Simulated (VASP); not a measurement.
# A VASP study of FeSi (SCAN): structure first, properties next, part 2 of 3

How well does SCAN reproduce what experiment finds for FeSi? The cell is relaxed first, and properties follow on it. Left out of this account: 1 further run (phonons: its modes failed a check). The start is a cell from a database of measured crystal structures.

VASP 6.6.1, plane waves and PAW; the level of theory is named at each step.

Still holding for the runs below: The magnetic state follows from one typed start and may not be the lowest.

So far. Step 5 (Band structure (SCAN)): Spin up: of the bands kept, 2 cross the Fermi level on this path. Spin down: of the bands kept, 5 cross the Fermi level on this path. Step 6 (Total and projected DOS (SCAN)): The finer mesh and the other smearing move the Fermi level by -0.00 eV from the 6×6×6 run, a small shift, which tests the Fermi level alone. Of the states within 0.3 eV of the Fermi level, the largest shares in the PAW spheres are Fe d 88 %. The rest lies in smaller channels or between the spheres.

The database entry behind the starting cell differs from later determinations by our own check (an axis about 1.4 % long against later determinations), so it need not match the best structure at ambient conditions.

**7. Volume scan with SCAN, volume scale 0.94**

An equation of state needs energies on both sides of the minimum, all on one mesh and cutoff.

File INCAR:

```
SYSTEM = FeSi
PREC = Accurate
ENCUT = 400
EDIFF = 1E-06
NELM = 100
ISMEAR = 0
SIGMA = 0.05
LREAL = .FALSE.
ALGO = Normal
METAGGA = SCAN
LASPH = .TRUE.
NBANDS = 39
ISPIN = 2
MAGMOM = 1.199 1.199 1.199 1.199 -0.086 -0.086 -0.086 -0.086
LMAXMIX = 4
LORBIT = 11
LWAVE = .FALSE.
LCHARG = .FALSE.
KPAR = 4
ISIF = 2
```

File POSCAR:

```
FeSi
1.0
    4.3252465333      0.0000000000      0.0000000000
    0.0000000000      4.3252465333      0.0000000000
    0.0000000000      0.0000000000      4.3252465333
Fe Si
4 4
Direct
    0.1398806888      0.1398806888      0.1398806888
    0.3601193112      0.8601193112      0.6398806888
    0.6398806888      0.3601193112      0.8601193112
    0.8601193112      0.6398806888      0.3601193112
    0.8447062857      0.8447062857      0.8447062857
    0.6552937143      0.1552937143      0.3447062857
    0.3447062857      0.6552937143      0.1552937143
    0.1552937143      0.3447062857      0.6552937143
```

File KPOINTS:

```
Automatic mesh
0
Gamma
6 6 6
0 0 0
```

PAW data sets: Fe and Si (PBE family, release 64).

Run with:

```bash
mpirun -np 4 vasp_std
```

Elapsed: 2.5 min, on 4 MPI ranks of AMD EPYC 7R43, shared host; peak memory 0.78 GiB.

The scan keeps the cell's shape and the fractional positions fixed.

Numbers from this step:

- SCF cycles: 20
- bands: 39
- irreducible k-points: 24
- free energy (TOTEN): -115.1783 eV
- energy at zero smearing: -115.1731 eV
- Fermi energy: 10.79 eV
- pressure: 14.60 GPa
- moment of the cell, from the last line of the log: 2.828 μB

Spin moment in the PAW sphere by atom:

| atom | spin moment in the PAW sphere (μB) |
| --- | --- |
| Fe1 | 0.816 |
| Fe2 | 0.816 |
| Fe3 | 0.816 |
| Fe4 | 0.816 |
| Si5 | -0.058 |
| Si6 | -0.058 |
| Si7 | -0.058 |
| Si8 | -0.058 |

Force by atom:

| atom | x (eV/Å) | y (eV/Å) | z (eV/Å) | size |
| --- | --- | --- | --- | --- |
| Fe1 | 0.128 | 0.128 | 0.128 | 0.222 |
| Fe2 | -0.128 | -0.128 | 0.128 | 0.222 |
| Fe3 | 0.128 | -0.128 | -0.128 | 0.222 |
| Fe4 | -0.128 | 0.128 | -0.128 | 0.222 |
| Si5 | -0.062 | -0.062 | -0.062 | 0.107 |
| Si6 | 0.062 | 0.062 | -0.062 | 0.107 |
| Si7 | -0.062 | 0.062 | 0.062 | 0.107 |
| Si8 | 0.062 | -0.062 | 0.062 | 0.107 |

The pressure here is 14.60 GPa.

**8. Volume scan with SCAN, volume scale 0.96**

INCAR is that of step 7.

Edit POSCAR of step 7 so:

```diff
@@ -2,5 +2,5 @@
 1.0
-    4.3252465333      0.0000000000      0.0000000000
-    0.0000000000      4.3252465333      0.0000000000
-    0.0000000000      0.0000000000      4.3252465333
+    4.3557070195      0.0000000000      0.0000000000
+    0.0000000000      4.3557070195      0.0000000000
+    0.0000000000      0.0000000000      4.3557070195
 Fe Si
```

KPOINTS is that of step 7.

Run with:

```bash
mpirun -np 4 vasp_std
```

It took 2.2 min on 4 MPI ranks; peak memory 0.77 GiB; 8.9 min of CPU time.

This step gave:

```yaml
scf_cycles: 19
free_energy_toten: -115.3686 eV
energy_at_zero_smearing: -115.3665 eV
fermi_energy: 10.60 eV
pressure: 10.79 GPa
moment_of_the_cell_from_the_last_line_of_the_log: 4.006 μB
```

Spin moment in the PAW sphere by atom:

| atom | spin moment in the PAW sphere (μB) |
| --- | --- |
| Fe1 | 1.15 |
| Fe2 | 1.15 |
| Fe3 | 1.15 |
| Fe4 | 1.15 |
| Si5 | -0.08 |
| Si6 | -0.08 |
| Si7 | -0.08 |
| Si8 | -0.08 |

Force by atom:

| atom | x (eV/Å) | y (eV/Å) | z (eV/Å) | size |
| --- | --- | --- | --- | --- |
| Fe1 | 0.112 | 0.112 | 0.112 | 0.194 |
| Fe2 | -0.112 | -0.112 | 0.112 | 0.194 |
| Fe3 | 0.112 | -0.112 | -0.112 | 0.194 |
| Fe4 | -0.112 | 0.112 | -0.112 | 0.194 |
| Si5 | 0.021 | 0.021 | 0.021 | 0.037 |
| Si6 | -0.021 | -0.021 | 0.021 | 0.037 |
| Si7 | 0.021 | -0.021 | -0.021 | 0.037 |
| Si8 | -0.021 | 0.021 | -0.021 | 0.037 |

The pressure falls from 14.60 to 10.79 GPa.

The run ends at a pressure of 10.79 GPa, with forces up to 0.19 eV/Å.

**9. Volume scan with SCAN, volume scale 0.98**

INCAR is that of step 8.

Edit POSCAR of step 8 so:

```diff
@@ -2,5 +2,5 @@
 1.0
-    4.3557070195      0.0000000000      0.0000000000
-    0.0000000000      4.3557070195      0.0000000000
-    0.0000000000      0.0000000000      4.3557070195
+    4.3857473276      0.0000000000      0.0000000000
+    0.0000000000      4.3857473276      0.0000000000
+    0.0000000000      0.0000000000      4.3857473276
 Fe Si
```

KPOINTS is that of step 8.

Run with:

```bash
mpirun -np 4 vasp_std
```

Wall time 2.4 min (4 MPI ranks); peak memory 0.86 GiB; 9.3 min of CPU time.

The pressure falls from 10.79 to 4.82 GPa.

The run ends at a pressure of 4.82 GPa, with forces up to 0.087 eV/Å.

**10. Volume scan with SCAN, volume scale 1**

INCAR is that of step 9.

Edit POSCAR of step 9 so:

```diff
@@ -2,5 +2,5 @@
 1.0
-    4.3857473276      0.0000000000      0.0000000000
-    0.0000000000      4.3857473276      0.0000000000
-    0.0000000000      0.0000000000      4.3857473276
+    4.4153816544      0.0000000000      0.0000000000
+    0.0000000000      4.4153816544      0.0000000000
+    0.0000000000      0.0000000000      4.4153816544
 Fe Si
```

KPOINTS is that of step 9.

Run with:

```bash
mpirun -np 4 vasp_std
```

Run time: 2.3 min. Hardware: 4 MPI ranks; peak memory 0.86 GiB; 9 min of CPU time.

The pressure falls from 4.82 to -0.13 GPa, so it vanishes between these two volumes.

**11. Volume scan with SCAN, volume scale 1.02**

INCAR is that of step 10.

Edit POSCAR of step 10 so:

```diff
@@ -2,5 +2,5 @@
 1.0
-    4.4153816544      0.0000000000      0.0000000000
-    0.0000000000      4.4153816544      0.0000000000
-    0.0000000000      0.0000000000      4.4153816544
+    4.4446234447      0.0000000000      0.0000000000
+    0.0000000000      4.4446234447      0.0000000000
+    0.0000000000      0.0000000000      4.4446234447
 Fe Si
```

KPOINTS is that of step 10.

Run with:

```bash
mpirun -np 4 vasp_std
```

Elapsed: 2 min, on 4 MPI ranks; peak memory 0.85 GiB; 8 min of CPU time.

The pressure falls from -0.13 to -4.67 GPa.

The run ends at a pressure of -4.67 GPa, with forces up to 0.075 eV/Å.

**12. Volume scan with SCAN, volume scale 1.04**

INCAR is that of step 11.

Edit POSCAR of step 11 so:

```diff
@@ -2,5 +2,5 @@
 1.0
-    4.4446234447      0.0000000000      0.0000000000
-    0.0000000000      4.4446234447      0.0000000000
-    0.0000000000      0.0000000000      4.4446234447
+    4.4734854446      0.0000000000      0.0000000000
+    0.0000000000      4.4734854446      0.0000000000
+    0.0000000000      0.0000000000      4.4734854446
 Fe Si
```

KPOINTS is that of step 11.

Run with:

```bash
mpirun -np 4 vasp_std
```

The job ended after 2.1 min (4 MPI ranks; peak memory 0.85 GiB; 8.4 min of CPU time).

The pressure falls from -4.67 to -8.73 GPa.

The run ends at a pressure of -8.73 GPa, with forces up to 0.14 eV/Å.

**13. Volume scan with SCAN, volume scale 1.06**

A prediction first. A parabola through the 6 pressures of evenly scaled cells so far, P = 0.18 -235.9 t +68 t² GPa with t = ln(V/V₁) and V₁ the volume at scale 1, gives -13.33 GPa at t = +0.0583.

INCAR is that of step 12.

Edit POSCAR of step 12 so:

```diff
@@ -2,5 +2,5 @@
 1.0
-    4.4734854446      0.0000000000      0.0000000000
-    0.0000000000      4.4734854446      0.0000000000
-    0.0000000000      0.0000000000      4.4734854446
+    4.5019797507      0.0000000000      0.0000000000
+    0.0000000000      4.5019797507      0.0000000000
+    0.0000000000      0.0000000000      4.5019797507
 Fe Si
```

KPOINTS is that of step 12.

Run with:

```bash
mpirun -np 4 vasp_std
```

The job ended after 2.2 min (4 MPI ranks; peak memory 0.86 GiB; 8.6 min of CPU time).

The pressure falls from -8.73 to -12.23 GPa. The parabola predicted -13.33 GPa, -1.10 GPa off.

**14. Comparing the runs**

Times are for 4 MPI ranks of AMD EPYC 7R43, shared host. The runs compared:

| no. | volume scale | energy above the lowest point (meV/atom) | pressure (GPa) | time | memory (GiB) |
| --- | --- | --- | --- | --- | --- |
| 1 | 0.94 | 38.62 | 14.60 | 2.5 min | 0.78 |
| 2 | 0.96 | 14.45 | 10.79 | 2.2 min | 0.77 |
| 3 | 0.98 | 4.07 | 4.816 | 2.4 min | 0.86 |
| 4 | 1 | 0 | -0.1337 | 2.3 min | 0.86 |
| 5 | 1.02 | 2.37 | -4.672 | 2 min | 0.85 |
| 6 | 1.04 | 10.72 | -8.727 | 2.1 min | 0.85 |
| 7 | 1.06 | 24.26 | -12.23 | 2.2 min | 0.86 |

**15. Fit for SCAN**

This step: Birch-Murnaghan fit, SCAN; plane waves and PAW (VASP 6.6.1).

This step runs nothing: it gathers the runs above.

The fit is poor or the pressure derivative of its modulus unusual (most solids lie near 4 to 5), which can come from the mesh or from a state that changes along the scan.

This step gave:

| Item | Value |
| --- | --- |
| pressure derivative of the bulk modulus | 10.04 |
| r.m.s. error of the fit | 6.01e-4 eV/atom |
| minimum inside the sampled range | yes |
| bulk modulus | 253.8 GPa |
| equilibrium volume of the fit | 10.76 Å³/atom |

The energy above the fitted minimum by volume:

| volume (Å³/atom) | energy above the fitted minimum (eV/atom) |
| --- | --- |
| 10.114 | 0.0391 |
| 10.330 | 0.0149 |
| 10.545 | 0.00452 |
| 10.760 | 4.5e-4 |
| 10.975 | 0.00282 |
| 11.191 | 0.0112 |
| 11.406 | 0.0247 |

The fitted volume lies +0.03 % from the relaxed one. The atoms bear forces along the scan, since they were held; freeing them would lower the modulus. The moment of the cell changes from 2.83 to 4.19 μB along the scan, so one smooth curve joins unlike magnetic states and the fitted constants suffer.

**16. Independent-particle dielectric function (SCAN)**

This step: SCAN, spin-polarised from a ferromagnetic start; plane waves and PAW (Fe, Si) (VASP 6.6.1).

LOPTICS sums transitions from filled to empty bands. The mesh is finer than in the run before. NBANDS is raised for it.

Edit INCAR of step 13 so:

```diff
@@ -11,3 +11,3 @@
 LASPH = .TRUE.
-NBANDS = 39
+NBANDS = 88
 ISPIN = 2
@@ -19,2 +19,4 @@
 KPAR = 4
-ISIF = 2
+LOPTICS = .TRUE.
+NEDOS = 1500
+CSHIFT = 0.1
```

Edit POSCAR of step 13 so:

```diff
@@ -2,5 +2,5 @@
 1.0
-    4.5019797507      0.0000000000      0.0000000000
-    0.0000000000      4.5019797507      0.0000000000
-    0.0000000000      0.0000000000      4.5019797507
+    4.4153816544      0.0000000000      0.0000000000
+    0.0000000000      4.4153816544      0.0000000000
+    0.0000000000      0.0000000000      4.4153816544
 Fe Si
```

File KPOINTS:

```
Automatic mesh
0
Gamma
9 9 9
0 0 0
```

Run with:

```bash
mpirun -np 4 vasp_std
```

It took 8.5 min on 4 MPI ranks; peak memory 2.6 GiB.

These are independent-particle spectra without excitons or local fields, and fine structure depends on the mesh and on CSHIFT. The intraband (Drude) part is not in this spectrum.

Numbers from this step:

```yaml
bands: 88
irreducible_k_points: 45
free_energy_toten: -115.4834 eV
energy_at_zero_smearing: -115.4805 eV
fermi_energy: 10.11 eV
pressure: -0.2362 GPa
moment_of_the_cell_from_the_last_line_of_the_log: 4.075 μB
```

Spin moment in the PAW sphere by atom:

| atom | spin moment in the PAW sphere (μB) |
| --- | --- |
| Fe1 | 1.19 |
| Fe2 | 1.19 |
| Fe3 | 1.19 |
| Fe4 | 1.19 |
| Si5 | -0.09 |
| Si6 | -0.09 |
| Si7 | -0.09 |
| Si8 | -0.09 |

Imaginary dielectric function, xx against photon energy; read off at these points:

| photon energy (eV) | imaginary dielectric function, xx |
| --- | --- |
| 0.00 | 0 |
| 0.41 | 37.6 |
| 0.50 | 35.3 |
| 1.00 | 25.5 |
| 1.50 | 15.2 |
| 2.00 | 14.4 |
| 2.50 | 15.7 |
| 3.00 | 12.7 |
| 3.50 | 9.97 |
| 4.00 | 9.67 |
| 4.50 | 10.8 |
| 5.00 | 10.9 |
| 5.50 | 13.1 |
| 6.00 | 13.1 |
| 6.50 | 14.3 |
| 6.87 | 15.6 |
| 7.00 | 15.5 |
| 7.50 | 12.5 |
| 8.00 | 10.7 |
| 8.50 | 8.21 |
| 9.00 | 6.64 |
| 9.50 | 5.59 |
| 10.00 | 4.29 |
| 10.50 | 3.92 |
| 11.00 | 3.32 |
| 11.50 | 2.91 |
| 12.00 | 2.56 |
| 12.50 | 2.19 |
| 13.00 | 2.13 |
| 13.50 | 1.89 |
| 14.00 | 1.63 |
| 14.50 | 1.41 |
| 15.00 | 1.21 |
| 15.50 | 1.04 |
| 16.00 | 0.913 |
| 16.50 | 0.814 |
| 17.00 | 0.716 |
| 17.50 | 0.678 |
| 18.00 | 0.632 |
| 18.50 | 0.563 |
| 19.00 | 0.525 |
| 19.50 | 0.495 |
| 20.00 | 0.446 |
| 20.50 | 0.394 |
| 21.00 | 0.368 |
| 21.50 | 0.364 |
| 22.00 | 0.349 |
| 22.50 | 0.362 |
| 23.00 | 0.340 |
| 23.50 | 0.345 |
| 24.00 | 0.314 |
| 24.50 | 0.288 |

Table of real dielectric function, xx by photon energy:

| photon energy (eV) | real dielectric function, xx |
| --- | --- |
| 0 | 76.2 |
| 1 | 9.46 |
| 2 | 10.6 |
| 3 | 5.77 |
| 4 | 7.08 |
| 5 | 6.68 |
| 6 | 3.44 |
| 7 | -0.454 |
| 8 | -4.85 |
| 9 | -4.59 |
| 10 | -3.93 |
| 11 | -3.30 |
| 12 | -2.77 |
| 13 | -2.21 |
| 14 | -2.03 |
| 15 | -1.70 |
| 16 | -1.32 |
| 17 | -1.03 |
| 18 | -0.789 |
| 19 | -0.593 |
| 20 | -0.457 |
| 21 | -0.279 |
| 22 | -0.142 |
| 23 | -0.0413 |
| 24 | 0.0101 |

**17. Starting orbitals for the hybrid**

A hybrid converges badly from random orbitals, so a cheap semilocal run writes a WAVECAR on the same mesh first.

File INCAR:

```
SYSTEM = FeSi
PREC = Accurate
ENCUT = 400
EDIFF = 1E-05
NELM = 100
ISMEAR = 0
SIGMA = 0.05
LREAL = .FALSE.
ALGO = Normal
METAGGA = SCAN
LASPH = .TRUE.
NBANDS = 39
ISPIN = 2
MAGMOM = 1.199 1.199 1.199 1.199 -0.086 -0.086 -0.086 -0.086
LMAXMIX = 4
LORBIT = 11
LWAVE = .TRUE.
LCHARG = .FALSE.
KPAR = 2
NCORE = 2
```

POSCAR is that of step 16.

File KPOINTS:

```
Automatic mesh
0
Gamma
3 3 3
0 0 0
```

Run with:

```bash
mpirun -np 4 vasp_std
```

Wall time 30 s (4 MPI ranks); peak memory 0.5 GiB.

The k-mesh is coarse for a metal.

This step gave:

| Quantity | Value |
| --- | --- |
| SCF cycles | 17 |
| bands | 39 |
| irreducible k-points | 4 |
| free energy (TOTEN) | -115.5563 eV |
| energy at zero smearing | -115.5556 eV |
| pressure | -0.3998 GPa |
| moment of the cell, from the last line of the log | 4.074 μB |

The run ends at a pressure of -0.40 GPa, with forces up to 0.029 eV/Å.

**18. Band structure (HSE06)**

This step: HSE06, spin-polarised from a ferromagnetic start; plane waves and PAW (Fe, Si) (VASP 6.6.1).

HSE06 mixes in a quarter of exact exchange at short range, at far higher cost; in semiconductors this cures much of the gap error, while metals seldom gain.

File INCAR:

```
SYSTEM = FeSi
PREC = Accurate
ENCUT = 400
EDIFF = 1E-06
NELM = 100
ISMEAR = 0
SIGMA = 0.05
LREAL = .FALSE.
ALGO = Normal
LHFCALC = .TRUE.
AEXX = 0.25
GGA = PE
HFSCREEN = 0.2
LASPH = .TRUE.
NBANDS = 39
ISPIN = 2
MAGMOM = 1.199 1.199 1.199 1.199 -0.086 -0.086 -0.086 -0.086
LMAXMIX = 4
PRECFOCK = Fast
LORBIT = 11
LWAVE = .FALSE.
LCHARG = .FALSE.
KPAR = 2
```

POSCAR is that of step 17.

KPOINTS is that of step 17.

File KPOINTS_OPT:

```
Line mode
6
Line-mode
Reciprocal
  0.00000000   0.00000000   0.00000000 GAMMA
  0.00000000   0.50000000   0.00000000 X

  0.00000000   0.50000000   0.00000000 X
  0.50000000   0.50000000   0.00000000 M

  0.50000000   0.50000000   0.00000000 M
  0.00000000   0.00000000   0.00000000 GAMMA

  0.00000000   0.00000000   0.00000000 GAMMA
  0.50000000   0.50000000   0.50000000 R

  0.50000000   0.50000000   0.50000000 R
  0.00000000   0.50000000   0.00000000 X

  0.50000000   0.50000000   0.00000000 M
  0.50000000   0.50000000   0.50000000 R
```

The WAVECAR or CHGCAR of an earlier step is read.

Run with:

```bash
mpirun -np 4 vasp_std
```

Wall time 20 min (4 MPI ranks); peak memory 1 GiB.

The k-mesh is coarse for exact exchange; levels may shift by about 0.1 eV on a finer one.

Numbers from this step:

* SCF cycles: 16
* bands: 40
* free energy (TOTEN): -71.5274 eV
* Fermi energy: 10.32 eV
* moment of the cell, from the last line of the log: 4.668 μB

Spin moment in the PAW sphere by atom:

| atom | spin moment in the PAW sphere (μB) |
| --- | --- |
| Fe1 | 1.45 |
| Fe2 | 1.45 |
| Fe3 | 1.45 |
| Fe4 | 1.45 |
| Si5 | -0.13 |
| Si6 | -0.13 |
| Si7 | -0.13 |
| Si8 | -0.13 |

Spin up. The electronic bands at the labelled points (eV, zero at the Fermi level; # counts the bands kept):

| point | #22 | #23 | #24 | #25 | #26 | #27 | #28 | #29 |
| --- | --- | --- | --- | --- | --- | --- | --- | --- |
| Γ | -2.31 | -1.28 | -1.28 | -1.28 | 2.90 | 2.90 | 2.90 | 3.25 |
| 0.40 of the way | -2.16 | -1.51 | -1.44 | -0.07 | 1.83 | 1.92 | 2.20 | 2.62 |
| X | -2.27 | -1.76 | -1.76 | 0.62 | 0.62 | 1.32 | 1.32 | 4.97 |
| 0.40 of the way | -2.29 | -1.72 | -1.72 | 0.51 | 0.51 | 2.22 | 2.22 | 3.61 |
| M | -2.76 | -0.97 | -0.97 | -0.08 | -0.08 | 2.27 | 2.27 | 2.77 |
| 0.40 of the way | -2.21 | -2.05 | -1.43 | 0.33 | 1.32 | 2.21 | 2.41 | 2.79 |
| Γ | -2.31 | -1.28 | -1.28 | -1.28 | 2.90 | 2.90 | 2.90 | 3.25 |
| 0.60 of the way | -2.44 | -2.11 | -1.51 | -0.52 | 0.63 | 2.34 | 3.97 | 4.05 |
| R | -2.69 | -1.52 | -1.52 | -1.52 | -1.52 | 6.25 | 6.25 | 6.25 |
| 0.40 of the way | -2.64 | -1.81 | -1.81 | -0.31 | -0.31 | 3.37 | 3.37 | 4.87 |
| X | -2.27 | -1.76 | -1.76 | 0.62 | 0.62 | 1.32 | 1.32 | 4.97 |
| jump to M | -2.76 | -0.97 | -0.97 | -0.08 | -0.08 | 2.27 | 2.27 | 2.77 |
| 0.40 of the way | -2.81 | -1.45 | -1.45 | -0.51 | -0.51 | 3.27 | 3.27 | 4.16 |
| R | -2.69 | -1.52 | -1.52 | -1.52 | -1.52 | 6.25 | 6.25 | 6.25 |

Of the projections kept (Fe, Si), the largest for each band there; the rest of the weight can lie on other orbitals:

| point | #22 | #23 | #24 | #25 | #26 | #27 | #28 | #29 |
| --- | --- | --- | --- | --- | --- | --- | --- | --- |
| Γ | Fe 0.95 | Fe 0.92 | Fe 0.92 | Fe 0.92 | Fe 0.54 | Fe 0.54 | Fe 0.54 | Fe 0.67 |
| X | Fe 0.97 | Fe 0.92 | Fe 0.92 | Fe 0.84 | Fe 0.84 | Fe 0.78 | Fe 0.78 | Fe 0.62 |
| M | Fe 0.98 | Fe 0.83 | Fe 0.83 | Fe 0.81 | Fe 0.81 | Fe 0.72 | Fe 0.72 | Fe 0.74 |
| Γ | Fe 0.95 | Fe 0.92 | Fe 0.92 | Fe 0.92 | Fe 0.54 | Fe 0.54 | Fe 0.54 | Fe 0.67 |
| R | Fe 0.99 | Fe 0.94 | Fe 0.94 | Fe 0.94 | Fe 0.94 | Si 0.76 | Si 0.76 | Si 0.76 |
| X | Fe 0.97 | Fe 0.92 | Fe 0.92 | Fe 0.84 | Fe 0.84 | Fe 0.78 | Fe 0.78 | Fe 0.62 |

Spin down. Electronic bands along the path, in eV, zero at the Fermi level; # counts the bands kept:

| point | #17 | #18 | #19 | #20 | #21 | #22 | #23 | #24 |
| --- | --- | --- | --- | --- | --- | --- | --- | --- |
| Γ | -2.40 | 0.22 | 0.22 | 0.22 | 0.97 | 0.97 | 2.48 | 2.48 |
| 0.40 of the way | -2.00 | -0.23 | -0.09 | 0.62 | 0.77 | 0.93 | 2.14 | 2.41 |
| X | -1.31 | -1.31 | 0.13 | 0.13 | 0.77 | 0.77 | 1.98 | 1.98 |
| 0.40 of the way | -1.24 | -1.24 | -0.12 | -0.12 | 0.68 | 0.68 | 2.08 | 2.08 |
| M | -1.04 | -1.04 | -0.98 | -0.98 | 0.51 | 0.51 | 2.27 | 2.27 |
| 0.40 of the way | -1.56 | -0.60 | -0.57 | -0.03 | 0.59 | 0.73 | 1.96 | 2.26 |
| Γ | -2.40 | 0.22 | 0.22 | 0.22 | 0.97 | 0.97 | 2.48 | 2.48 |
| 0.60 of the way | -1.50 | -0.63 | -0.61 | -0.02 | 0.19 | 0.52 | 2.03 | 2.13 |
| R | -0.85 | -0.85 | -0.20 | -0.20 | -0.20 | -0.20 | 2.18 | 2.18 |
| 0.40 of the way | -1.03 | -1.03 | -0.43 | -0.43 | 0.34 | 0.34 | 2.09 | 2.09 |
| X | -1.31 | -1.31 | 0.13 | 0.13 | 0.77 | 0.77 | 1.98 | 1.98 |
| jump to M | -1.04 | -1.04 | -0.98 | -0.98 | 0.51 | 0.51 | 2.27 | 2.27 |
| 0.40 of the way | -0.88 | -0.88 | -0.80 | -0.80 | 0.36 | 0.36 | 2.18 | 2.18 |
| R | -0.85 | -0.85 | -0.20 | -0.20 | -0.20 | -0.20 | 2.18 | 2.18 |

Of the projections kept (Fe, Si), the largest for each band there; the rest of the weight can lie on other orbitals:

| point | #17 | #18 | #19 | #20 | #21 | #22 | #23 | #24 |
| --- | --- | --- | --- | --- | --- | --- | --- | --- |
| Γ | Fe 0.93 | Fe 0.97 | Fe 0.97 | Fe 0.97 | Fe 1.00 | Fe 1.00 | Fe 0.96 | Fe 0.96 |
| X | Fe 0.98 | Fe 0.98 | Fe 0.99 | Fe 0.99 | Fe 0.98 | Fe 0.98 | Fe 0.97 | Fe 0.97 |
| M | Fe 0.95 | Fe 0.95 | Fe 0.98 | Fe 0.98 | Fe 0.98 | Fe 0.98 | Fe 0.96 | Fe 0.96 |
| Γ | Fe 0.93 | Fe 0.97 | Fe 0.97 | Fe 0.97 | Fe 1.00 | Fe 1.00 | Fe 0.96 | Fe 0.96 |
| R | Fe 0.99 | Fe 0.99 | Fe 0.97 | Fe 0.97 | Fe 0.97 | Fe 0.97 | Fe 0.94 | Fe 0.94 |
| X | Fe 0.98 | Fe 0.98 | Fe 0.99 | Fe 0.99 | Fe 0.98 | Fe 0.98 | Fe 0.97 | Fe 0.97 |

Force by atom:

| atom | x (eV/Å) | y (eV/Å) | z (eV/Å) | size |
| --- | --- | --- | --- | --- |
| Fe1 | -0.127 | -0.127 | -0.127 | 0.220 |
| Fe2 | 0.127 | 0.127 | -0.127 | 0.220 |
| Fe3 | -0.127 | 0.127 | 0.127 | 0.220 |
| Fe4 | 0.127 | -0.127 | 0.127 | 0.220 |
| Si5 | 0.013 | 0.013 | 0.013 | 0.022 |
| Si6 | -0.013 | -0.013 | 0.013 | 0.022 |
| Si7 | 0.013 | -0.013 | -0.013 | 0.022 |
| Si8 | -0.013 | 0.013 | -0.013 | 0.022 |

There is no gap at this level.

[end of part 2 of 3]

[Lines on the potential files, build, host, timing and source positions are cut from VASP's logs without a mark.]

[Logs are printed without paths, hosts, clocks, repeated set-up lines and the standing remarks that a program may print on its own settings, such as how far it seeks lower states.]

[Hosts, paths, dates, database ids (printed as entryN), source tags and the programs' standing remarks are cut or masked in the printed files.]

[A measured line is paired with the nearest computed mode of its activity, which favours agreement.]

[In band tables of VASP the shares of atoms and orbitals are scaled to a sum of 1 inside the atoms' spheres.]
